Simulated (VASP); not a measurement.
# La3Ag (P1) in VASP: further runs

Runs on La3Ag. Level: PBEsol. Tasks: single point.

Everything below comes from runs of VASP 6.6.1. Logs are shortened: lines on timing, memory, paths and dates and some standing lists are left out, and cuts for length are marked.

### 1 The cell of the first run

The typed cell holds 4 atoms: a = 5.019 Å, b = 5.019 Å, c = 5.019 Å, α = 90.00°, β = 90.00°, γ = 90.00°.

### 2 Single point, PBEsol

File INCAR:

```
SYSTEM = La3Ag
PREC     = Accurate       ! precision mode
ENCUT    = 520            ! plane-wave cutoff, eV
EDIFF    = 1E-6           ! SCF threshold, eV
ISMEAR   = -1             ! smearing method
SIGMA    = 0.1            ! smearing width, eV
LREAL    = .FALSE.        ! projectors in reciprocal space
LASPH    = .TRUE.         ! aspherical terms in the spheres
NELM     = 100            ! most SCF steps
ALGO     = Normal         ! electronic algorithm
ISIF     = 2              ! what is computed and relaxed
LWAVE    = .FALSE.        ! write WAVECAR
LCHARG   = .FALSE.        ! write CHGCAR
GGA      = PS             ! functional
NBANDS   = 30             ! bands
```

File KPOINTS:

```
Automatic mesh
0
G
  4 4 4
  0 0 0
```

File POSCAR:

```
La3Ag
1.0
    5.0195000000      0.0000000000      0.0000000000
    0.0000000000      5.0195000000      0.0000000000
    0.0000000000      0.0000000000      5.0195000000
La Ag
3 1
Direct
    0.0187329676      0.4888907172      0.4788915957
    0.4886116149      0.0021535152      0.4965270643
    0.4964825246      0.5037859723     -0.0242064278
    0.0289833184      0.0065921497     -0.0066845699
```

Potentials or basis: VASP PAW PBE potentials, release 64 (La, Ag).

Launch:

```console
> cat potpaw_PBE.64/La/POTCAR potpaw_PBE.64/Ag/POTCAR > POTCAR
> mpirun -np 1 vasp_std > vasp.out
```

OUTCAR:

```text
SYSTEM = La3Ag
   PREC = Accurate
   ENCUT = 520
   EDIFF = 1E-6
   ISMEAR = -1
   LREAL = .FALSE.
   LASPH = .TRUE.
   NELM = 100
   ISIF = 2
   GGA = PS

 ion  position               nearest neighbor table
   1  0.019  0.489  0.479-   2 3.40   4 3.44   3 3.46   3 3.48   2 3.49   4 3.54   4 3.56   2 3.61
                             3 3.62   3 3.64
   2  0.489  0.002  0.497-   1 3.40   4 3.40   4 3.42   3 3.47   3 3.48   1 3.49   1 3.61   3 3.62
                             3 3.63
   3  0.496  0.504  0.976-   4 3.43   4 3.45   1 3.46   2 3.47   2 3.48   1 3.48   2 3.62   1 3.62
                             2 3.63   1 3.64
   4  0.029  0.007  0.993-   2 3.40   2 3.42   3 3.43   1 3.44   3 3.45   1 3.54   1 3.56

  LATTYP: Found a simple cubic cell.
 ALAT       =     5.0195000000

  Lattice vectors:

 A1 = (   5.0195000000,   0.0000000000,   0.0000000000)
 A2 = (   0.0000000000,   5.0195000000,   0.0000000000)
 A3 = (   0.0000000000,   0.0000000000,   5.0195000000)

Analysis of symmetry for initial positions (statically):
=====================================================================
 Subroutine PRICEL returns:
 Original cell was already a primitive cell.

 Routine SETGRP: Setting up the symmetry group for a
 simple cubic supercell.

 Subroutine GETGRP returns: Found  1 space group operations
 (whereof  1 operations were pure point group operations)
 out of a pool of 48 trial point group operations.

The static configuration has the point symmetry C_1 .

Analysis of symmetry for dynamics (positions and initial velocities):
=====================================================================
 Subroutine PRICEL returns:
 Original cell was already a primitive cell.

 Routine SETGRP: Setting up the symmetry group for a
 simple cubic supercell.

 Subroutine GETGRP returns: Found  1 space group operations
 (whereof  1 operations were pure point group operations)
 out of a pool of 48 trial point group operations.

The dynamic configuration has the point symmetry C_1 .

 Subroutine INISYM returns: Found  1 space group operations
 (whereof  1 operations are pure point group operations),
 and found     1 'primitive' translations

----------------------------------------------------------------------------------------

                                     Primitive cell

[... 86 lines left out ...]
   ISTART =      0    job   : 0-new  1-cont  2-samecut
   ICHARG =      2    charge: 1-file 2-atom 10-const
   ISPIN  =      1    spin polarized calculation?
   LNONCOLLINEAR =      F non collinear calculations
   LSORBIT =      F    spin-orbit coupling
   LASPH  =      T    aspherical Exc in radial PAW
   ENCUT  =  520.0 eV  38.22 Ry    6.18 a.u.   9.33  9.33  9.33*2*pi/ulx,y,z
   NELM   =    100;   NELMIN=  2; NELMDL= -5     # of ELM steps
   EDIFF  = 0.1E-05   stopping-criterion for ELM
   LREAL  =      F    real-space projection
   EDIFFG = 0.1E-04   stopping-criterion for IOM
   NSW    =      0    number of steps for IOM
   IBRION =     -1    ionic relax: 0-MD 1-quasi-New 2-CG
   NFREE  =      0    steps in history (QN), initial steepest desc. (CG)
   ISIF   =      2    stress and relaxation
   ISYM   =      2    0-nonsym 1-usesym 2-fastsym
   POTIM  = 0.5000    time-step for ionic-motion
   TEBEG  =    0.0;   TEEND  =   0.0 temperature during run
   PSTRESS=    0.0 pullay stress
   NELECT =      44.0000    total number of electrons
   NUPDOWN=      -1.0000    fix difference up-down
   EMIN   =  10.00;   EMAX   =-10.00  energy-range for DOS
   EFERMI =   0.00;   METHOD = LEGACY
   ISMEAR =    -1;   SIGMA  =   0.10  broadening in eV -4-tet -1-fermi 0-gaus
   EFERMI_NEDOS =   21; number of points for ismear=-14 and -15
   IALGO  =     38    algorithm
   IMIX   =      4    mixing-type and parameters
     AMIX     =   0.40;   BMIX     =  1.00
     AMIX_MAG =   1.60;   BMIX_MAG =  1.00
  volume/ion in A,a.u.               =      31.62       213.36
  Fermi-wavevector in a.u.,A,eV,Ry     =   1.151415  2.175859 18.038016  1.325757
  Thomas-Fermi vector in A             =   2.288073
   LORBIT       =      0    0 simple, 1 ext, 2 COOP (PROOUT), +10 PAW based schemes
   GGA     = PS    functional components
   LHFCALC =     F    Hartree Fock is set to
   AEXX    =    0.0000 exact exchange contribution
   IVDW    =     0    specifies the selected vdW correction
   LEPSILON=     F    determine dielectric tensor
   LRPA    =     F    only Hartree local field effects (RPA)
 non-spin polarized calculation
  energy-cutoff  :      520.00
  volume of cell :      126.47
 maximum number of plane-waves:      3448
 NGX is ok and might be reduce to    40
   NGX = 19   NGY = 19   NGZ = 19

 number of electron      44.0000002 magnetization

 Free energy of the ion-electron system (eV)
  ---------------------------------------------------
  ext. energy  EPLUGINS =         0.00000000
  ---------------------------------------------------
  free energy    TOTEN  =       -19.36043890 eV

  energy without entropy =      -19.18679550  energy(sigma->0) =      -19.27361720

 E-fermi :   7.8153     XC(G=0): -10.1095

 val. band max:        7.8135768661   @ k =   0.0000   0.5000   0.5000
 cond. band min:       7.8434656345   @ k =  -0.2500   0.0000   0.2500
 fundamental gap:      0.0298887684
 Fermi energy:         7.8153195295

 k-point     1 :       0.0000    0.0000    0.0000
  band No.  band energies     occupation
      1     -25.0366      2.00000
      2     -24.6709      2.00000
      3     -24.6655      2.00000
      4      -9.3187      2.00000
      5      -9.2923      2.00000
      6      -9.2778      2.00000
[... 781 lines left out ...]
     29       9.5216      0.00000
     30       9.5799      0.00000

 [... further k-points ...]
[... 5 lines left out ...]
  --------------------------------------------------------------------------------------
  -------------------------------------------------------------------------------------
  Total       -2.0766549     -1.9587111     -1.9285191     -0.0113687      0.0092697     -0.0428513
  in kB      -26.3083451    -24.8141608    -24.4316704     -0.1440255      0.1174338     -0.5428673
  external PRESSURE =     -25.1847254 kB  Pullay stress =       0.0000000 kB

 VOLUME and BASIS-vectors are now :
 -----------------------------------------------------------------------------
  energy-cutoff  :      520.00
  volume of cell :      126.47
      direct lattice vectors                 reciprocal lattice vectors
     5.019500000  0.000000000  0.000000000     0.199223030  0.000000000  0.000000000
     0.000000000  5.019500000  0.000000000     0.000000000  0.199223030  0.000000000
     0.000000000  0.000000000  5.019500000     0.000000000  0.000000000  0.199223030

 POSITION                                       TOTAL-FORCE (eV/Angst)
 -----------------------------------------------------------------------------------
      0.09403      2.45399      2.40380        -0.342046      0.029590     -0.108348
      2.45259      0.01081      2.49232         0.238296     -0.075100     -0.052923
      2.49209      2.52875      4.89800         0.259051      0.090804      0.199819
      0.14548      0.03309      4.98595        -0.155300     -0.045293     -0.038548
 -----------------------------------------------------------------------------------
    total drift:                                0.000005      0.000176      0.000213

  FREE ENERGIE OF THE ION-ELECTRON SYSTEM (eV)
  ---------------------------------------------------
  free  energy   TOTEN  =       -19.3604389015 eV

  energy  without entropy=      -19.1867954995  energy(sigma->0) =      -19.27361720
```

OSZICAR:

```text
N       E                     dE             d eps       ncg     rms          rms(c)
DAV:   1     0.510457046252E+03    0.51046E+03   -0.15651E+04  2168   0.209E+03
DAV:   2     0.803991705398E+02   -0.43006E+03   -0.41927E+03  3112   0.360E+02
DAV:   3    -0.348489676734E+01   -0.83884E+02   -0.80970E+02  3406   0.190E+02
DAV:   4    -0.187026573910E+02   -0.15218E+02   -0.14573E+02  4160   0.777E+01
DAV:   5    -0.209092183250E+02   -0.22066E+01   -0.21094E+01  4264   0.314E+01    0.964E+00
DAV:   6    -0.199056966860E+02    0.10035E+01   -0.36671E+01  3848   0.362E+01    0.890E+00
DAV:   7    -0.194341635979E+02    0.47153E+00   -0.50143E+00  3776   0.152E+01    0.222E+00
DAV:   8    -0.193670677757E+02    0.67096E-01   -0.64360E-01  4008   0.455E+00    0.105E+00
DAV:   9    -0.193610962562E+02    0.59715E-02   -0.58613E-02  4208   0.161E+00    0.301E-01
DAV:  10    -0.193603781480E+02    0.71811E-03   -0.46529E-03  4248   0.489E-01    0.549E-02
DAV:  11    -0.193604291411E+02   -0.50993E-04   -0.83075E-04  3952   0.222E-01    0.437E-02
DAV:  12    -0.193604253775E+02    0.37637E-05   -0.13401E-04  3784   0.823E-02    0.213E-02
DAV:  13    -0.193604380876E+02   -0.12710E-04   -0.86459E-05  3928   0.578E-02    0.667E-03
DAV:  14    -0.193604375685E+02    0.51911E-06   -0.11432E-05  3984   0.252E-02    0.462E-03
DAV:  15    -0.193604391500E+02   -0.15815E-05   -0.82092E-06  3072   0.184E-02    0.147E-03
DAV:  16    -0.193604389015E+02    0.24853E-06   -0.48527E-07  1832   0.106E-02
   1 F= -.19360439E+02 E0= -.19273617E+02  d E =-.173643E+00
```

stdout:

```text
POSCAR found type information on POSCAR LaAg
 POSCAR found :  2 types and       4 ions
 scaLAPACK will be used
 -----------------------------------------------------------------------------
|                                                                             |
|                                                                             |
|     You enforced a specific xc type in the INCAR file but a different       |
|     I HOPE YOU KNOW WHAT YOU ARE DOING!                                     |
|                                                                             |
 -----------------------------------------------------------------------------

 LDA part: xc-table for (Slater+PW92), standard interpolation
 POSCAR, INCAR and KPOINTS ok, starting setup
 FFT: planning ... GRIDC
 FFT: planning ... GRID_SOFT
 FFT: planning ... GRID
 WAVECAR not read
 entering main loop
```

Wall time 2.8 min (1 thread of Intel Xeon Platinum 8259CL at 2.50GHz (Skylake/Cascade Lake), shared host); peak memory 0.33 GiB.

What came out:

```
Free energy            : -19.3604 eV
Pressure               : -2.5 GPa
Largest force          : 0.360 eV/Å
Band gap on the k mesh : zero (bands 22 and 23 overlap by 1.47 eV)
```

Forces on the atoms (eV/Å):
```
La  -0.342  0.030 -0.108
La   0.238 -0.075 -0.053
La   0.259  0.091  0.200
Ag  -0.155 -0.045 -0.039
```

Caveat: the PAW data sets were made with another functional, which shifts forces and pressure a little; spin-orbit coupling is left out, which moves the levels of the heavy elements.

(Continued in part 2 of 2.)

The gap in the log of VASP goes by the Fermi energy; the results here count the filled bands.